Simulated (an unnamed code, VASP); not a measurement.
# SbPd: VASP beside the unnamed code, part 2 of 2

Aim: how closely do two programs agree when they are given the same cell, functional and k mesh? The cell is taken from a series of VASP runs on this material, whose earlier steps may have relaxed, scaled or displaced it; both programs get it as it stands.

VASP 6.6.1 and the unnamed code.

So far: The structure; VASP: relaxation of cell and atoms, r2SCAN with rVV10.

## (3) the unnamed code: relaxation of cell and atoms, r2SCAN with rVV10

Level of this step: the unnamed code beside VASP: Kohn-Sham DFT, plane waves, r2SCAN with rVV10 (unnamed code).

The unnamed code runs on its default PAW (the set named soft_2) files.

The same cell, functional, mesh and smearing now go to the unnamed code, which takes its cutoff from its data sets.

Contents of input.yaml:

```yaml
crystal:
  lattice:
    - [4.1156521292, 0.0, 0.0]
    - [-2.0578260646, 3.564259297, 0.0]
    - [0.0, 0.0, 5.646360036]
  atoms:
    - { symbol: Sb, position: [0.6666666667, 0.3333333333, 0.75] }
    - { symbol: Sb, position: [0.3333333333, 0.6666666667, 0.25] }
    - { symbol: Pd, position: [0.0, 0.0, 0.5] }
    - { symbol: Pd, position: [0.0, 0.0, 0.0] }
hamiltonian:
  xc: r2scan
  pseudopotentials: { kind: paw }
  dispersion: rvv10
kpoints:
  mp_grid: { grid: [12, 12, 6] }
scf:
  occupations: { method: methfessel_paxton, width: 0.15 }
relax:
  f_tol: 0.01
  max_steps: 60
  cell: { stress_tol: 0.05 }
output:
  forces: true
  stress: true
```

Launch:

```console
dft run input.yaml --threads 4 --pin off --max-ram 9216MiB --backend cpu --events-out ev --progress --plain --runs-dir out
```

Numbers of over 12 decimals in the logs are rounded to 6 here.

Log:

```text
Engine: dft, aarch64-unknown-linux-gnu
Pseudopotentials: kind: paw
Pseudopotential: Sb, paw, valence charge 15, recommended cutoff 500 eV (meta_gga), Sb.paw
Pseudopotential: Pd, paw, valence charge 18, recommended cutoff 500 eV (meta_gga), Pd.paw
Functional definition: r2SCAN+rVV10
  parameter k0 = 0.174
  parameter k1 = 0.065
  parameter a1 = 4.9479
  exchange = r2scan_x(k0 = k0, k1 = k1, a1 = a1)
  correlation = r2scan_c + rvv10(11.95, 0.0093)
Crystal: 4 atoms, lattice volume = 82.828 Å³
Basis set: ecut = 500 eV, 2091 PW (Γ), exchange–correlation on 144×144×192 points (64 copies of the dense FFT grid, shifted against one another)
Bands: 40, of which v1, the nominal top of the filled ones, is band 33 counted from 1 (32 counted from 0)
Symmetry: 24 space group operations
Space group: P63/mmc (ITA 194), of the structure as read, at distance tolerance 4.4e-5 Å
k-points: 76 of 864
Non-local potential: Sb, projectors of the file, l = 0: 2, l = 1: 2, l = 2: 2, l = 3: 2
Non-local potential: Pd, projectors of the file, l = 0: 2, l = 1: 2, l = 2: 2, l = 3: 1
PAW form: soft (Blöchl's): semilocal exchange-correlation on the pseudo side does not see the compensation charge
rVV10 density: all electrons in the spheres
PAW frozen core: Sb, regenerated for the run's functional (the file was generated under x = pbe(κ = 0.804, μ = 0.219515), c = pbe(β = 0.066725))
PAW frozen core: Pd, regenerated for the run's functional (the file was generated under x = pbe(κ = 0.804, μ = 0.219515), c = pbe(β = 0.066725))
PAW one-centre angular grid: Sb, 590 points (default); XC on 160 Gauss nodes
PAW one-centre angular grid: Pd, 590 points (default); XC on 160 Gauss nodes
Initial density: superposition of atomic densities (neutral atoms: chi_scale 0, normalization atom), corrected by the library's trained network
Initial wavefunctions: pseudopotential atomic-orbital guess
Functional: x = r2scan, c = r2scan + rvv10(b = 11.95, C = 0.0093); τ floored in thin density (d = 2e-4 eV/Å³)
SCF iter   1: F=—  HF=-26964.227303 eV  |F-HF|=—  |Δ(HF+E_count)|=         —  Δρ=9.61e-3  dr2=4.53e-2  dr2_τ=2.24e-2  ethr=1.77e-3  ⟨swp⟩=6.7  Hψ=12285  notcnv=0  defer=4
preconditioner: auto → LDOS  [metal: Δε(μ)=0.036 eV  Ē_g=8.877 eV  σ=0.150 eV  W_gap=0.20  n_scr=22 (ndim 8)  ℏωp=22.3 eV  f_vac=0.014  D(μ)=1.86/eV (n_scr^D=8)  β→1.0]
SCF iter   2: F=—  HF=-26964.262328 eV  |F-HF|=—  |Δ(HF+E_count)|=   3.50e-2  S|Δr|=    0.00e0  Δρ=2.65e-3  dr2=4.76e-3  dr2_τ=1.07e-3  ethr=6.86e-5  ⟨swp⟩=2.0  Hψ=4658  notcnv=0  defer=9
SCF iter   3: F=—  HF=-26964.262221 eV  |F-HF|=—  |Δ(HF+E_count)|=   1.07e-4  S|Δr|=    0.00e0  Δρ=1.18e-3  dr2=9.93e-4  dr2_τ=1.04e-4  ethr=7.21e-6  ⟨swp⟩=2.0  Hψ=5276  notcnv=0  defer=9
SCF iter   4: F=—  HF=-26964.262000 eV  |F-HF|=—  |Δ(HF+E_count)|=   2.21e-4  S|Δr|=    0.00e0  Δρ=1.63e-4  dr2=1.94e-5  dr2_τ=2.96e-6  ethr=1.51e-6  ⟨swp⟩=2.2  Hψ=4087  notcnv=0  defer=9
SCF iter   5: F=—  HF=-26964.262006 eV  |F-HF|=—  |Δ(HF+E_count)|=   6.22e-6  S|Δr|=    0.00e0  Δρ=5.17e-5  dr2=2.24e-6  dr2_τ=6.55e-8  ethr=2.93e-8  ⟨swp⟩=2.2  Hψ=4389  notcnv=0  defer=9
SCF iter   6: F=-26964.262006 eV  HF=-26964.262006 eV  |F-HF|=6.52e-9  |Δ(HF+E_count)|=   2.15e-7  S|Δr|=    0.00e0  Δρ=8.39e-6  dr2=3.95e-8  dr2_τ=1.16e-9  ethr=1.52e-10  ⟨swp⟩=4.0  Hψ=12769  notcnv=0
SCF 1 converged in 6 iterations: F = -26964.262006 eV  dr2 = 3.95e-8
  greatest PAW one-centre occupation: 1.003 electrons in one spin orbital (limit 2), on the Pd atom at site 3 (counted from 0), in its partial waves of l = 0
relax step   1: F+E_penalty+E_count = -26964.26200605 eV  Δ(F+E_penalty+E_count) = +0.000e0 eV  max|allowed force component| = 5.551e-17 eV/Å  Δτ_max = 0.0000 Å  P = -2.102 GPa  Ω = 82.828 Å³  (6 SCF iters, dr2 threshold 1.00e-7 eV, accepted)
[...]
relax step   2: F+E_penalty+E_count = -26964.25013769 eV  Δ(F+E_penalty+E_count) = +1.187e-2 eV  max|allowed force component| = 1.110e-16 eV/Å  Δτ_max = 0.0000 Å  P = +3.606 GPa  Ω = 79.142 Å³  energy of the carried Pulay correction = +2.435e-3 eV  (6 SCF iters, dr2 threshold 4.00e-7 eV, rejected (line search))
[...]
relax step   3: F+E_penalty+E_count = -26964.27280747 eV  Δ(F+E_penalty+E_count) = -1.080e-2 eV  max|allowed force component| = 5.551e-17 eV/Å  Δτ_max = 0.0000 Å  P = -0.125 GPa  Ω = 81.431 Å³  energy of the carried Pulay correction = +9.101e-4 eV  (8 SCF iters, accepted)
[...]
relax step   4: F+E_penalty+E_count = -26964.27289470 eV  Δ(F+E_penalty+E_count) = -8.723e-5 eV  max|allowed force component| = 9.252e-17 eV/Å  Δτ_max = 0.0000 Å  P = -0.001 GPa  Ω = 81.348 Å³  energy of the carried Pulay correction = +9.646e-4 eV  (4 SCF iters, dr2 threshold 4.08e-8 eV, accepted)
[...]
relax step   5: F+E_penalty+E_count = -26964.27198217 eV  Δ(F+E_penalty+E_count) = +9.125e-4 eV  max|allowed force component| = 7.401e-17 eV/Å  Δτ_max = 0.0000 Å  P = -0.009 GPa  Ω = 81.348 Å³  stress off target by 9.00e-3 GPa  SCF on the basis re-selected at this cell (its energy is not comparable with the rows above)  (6 SCF iters)
basis re-selected at this cell: Δ(F+E_penalty+E_count) = +9.125e-4 eV, ΔP = -0.008 GPa vs the last step (what re-selecting the basis moved, of the pressure what is left beyond the Pulay correction that the steps carried, after the strain that the cell walked since its last selection, with what the two solves' SCF thresholds leave and, on support functions, any second-order correction that the steps lacked; it is no m [...]
SCF converged after 6 iterations
Stability not checked: this state was not tested for a lower state beside it, because cold or Methfessel-Paxton smearing, or corrected tetrahedra, fill the levels in a way that the test cannot read (fill_not_monotonic; see scf.lower_state_search)
Free energy (F): -26964.271982 eV
Harris-Foulkes:  -26964.271982 eV  (|F-HF|=3.64e-12)
Internal energy: -26964.272386 eV  (E = F + TS)
E sigma→0 (E₀):  -26964.272083 eV
Entropy (-TS):   0.000404 eV (0.101 meV/atom)
Fermi energy:    15.067293 eV
--- Per-component energies (eV) ---
  E_band       = -718.929407
  E_kinetic    = 1446.586321
  E_local      = -7344.394279  (includes V_loc(G=0)·N_el)
  E_nonlocal   = 1162.786310
  E_hartree    = 3177.419276
  E_xc         = -569.653276
  E_vxc        = -672.723678  (∫ρ·V_xc dr)
  E_paw        = -16751.359710  (= ΣΔE_a)
  E_vpaw       = -1714.762299  (= ΣTr[D̂ρ^β])
  E_aug_tail   = 0.000139  (compensation charges beyond the density's cutoff)
  E_vtau       = 48.739680  (kinetic-family band-sum trace: ∫τ·v_τ [+ j·A + Jᵃ·Aᵃ] dr)
  E_ewald      = -8085.765067
  E_core_change = 0.107901  (= ΣΔE_core)
  E_smearing   = 0.000404  (= −TS)
  E_closure    = -0.000000  (closes the sum)
  Σ components = -26964.271982   (vs F -26964.271982, Δ=0.00e0)
--- Forces (eV/Å), atoms counted from 1 ---
  atom   1  Sb    -0.00000000     0.00000000     0.00000000
  atom   2  Sb    -0.00000000    -0.00000000     0.00000000
  atom   3  Pd    -0.00000000    -0.00000000     0.00000000
  atom   4  Pd     0.00000000    -0.00000000    -0.00000000
  max |Σ_I F_I| component: 1.85e-17 eV/Å
--- Stress (GPa, compression-positive) ---
       -0.008999       0.000000       0.000000
       -0.000000      -0.008999       0.000000
        0.000000       0.000000      -0.007877
  P = ⅓ Tr σ = -0.0086 GPa (-0.086 kbar)
--- Relaxed structure (4 steps of the walk, 3 accepted, 1 SCFs on fresh bases) ---
  F+E_penalty+E_count = -26964.27198217 eV   max|allowed force component| = 7.401e-17 eV/Å   (the final SCF, on the basis selected at the relaxed cell)
  cell:  # Å, volume = 81.3484 Å³
    - [4.089501, 0, 0.0]
    - [-2.044751, 3.541612, 0.0]
    - [0.0, 0.0, 5.616651]
  atoms:
    - { symbol: Sb, position: [0.666667, 0.333333, 0.75] }
    - { symbol: Sb, position: [0.333333, 0.666667, 0.25] }
    - { symbol: Pd, position: [0, 0, 0.5] }
    - { symbol: Pd, position: [0, 0, 0.0] }
```

The job ended after 42 s (4 threads of Arm Neoverse V1, shared host; peak memory 0.9 GiB; 2.7 min of CPU time).

## (4) Comparison

Known differences besides the potentials themselves: VASP keeps PBE cores, the unnamed code makes them for the functional; both relaxations stop at a tolerance, which leaves soft axes loose, and VASP keeps its plane-wave basis; the data sets hold 66 valence electrons in the unnamed code (default PAW (the set named soft_2) files) and 30 in VASP; the cutoff is 500 eV in the unnamed code and 450 eV in VASP; the unnamed code adds a Pulay correction to the stress that steers its cell, VASP none. Total energies have different zeros and are not compared.

Compared:

```csv
quantity,unnamed code,VASP,difference
volume (Å³),81.35,81.63,-0.35 %
"edge a after relaxation, in the typed setting (Å)",4.090,4.094,-0.10 %
"edge c after relaxation, in the typed setting (Å)",5.617,5.624,-0.14 %
```

The walks stopped with -0.01 GPa left in the unnamed code and -0.02 GPa in VASP; each walk ends within a tolerance, so the volume difference is uncertain by about these residues over the bulk modulus, most in soft cells.

## (5) What came out

```
difference in volume (relaxation of cell and atoms, r2SCAN with rVV10) : -0.35 %
```

**Reading.** The difference in volume is -0.35 % (relaxation of cell and atoms, r2SCAN with rVV10), within the 1.2 % picked in this series as the mark of a large difference, as far as the stopping tolerances let one tell. How closely two codes agree says nothing of how well the functional describes the real material.

[Lines on the potential files, build, host, timing and source positions are cut from VASP's logs without a mark.]

[Logs are printed without paths, hosts, clocks, repeated set-up lines and the standing remarks that a program may print on its own settings, such as how far it seeks lower states.]

[Hosts, paths, dates, database ids (printed as entryN), source tags and the programs' standing remarks are cut or masked in the printed files.]
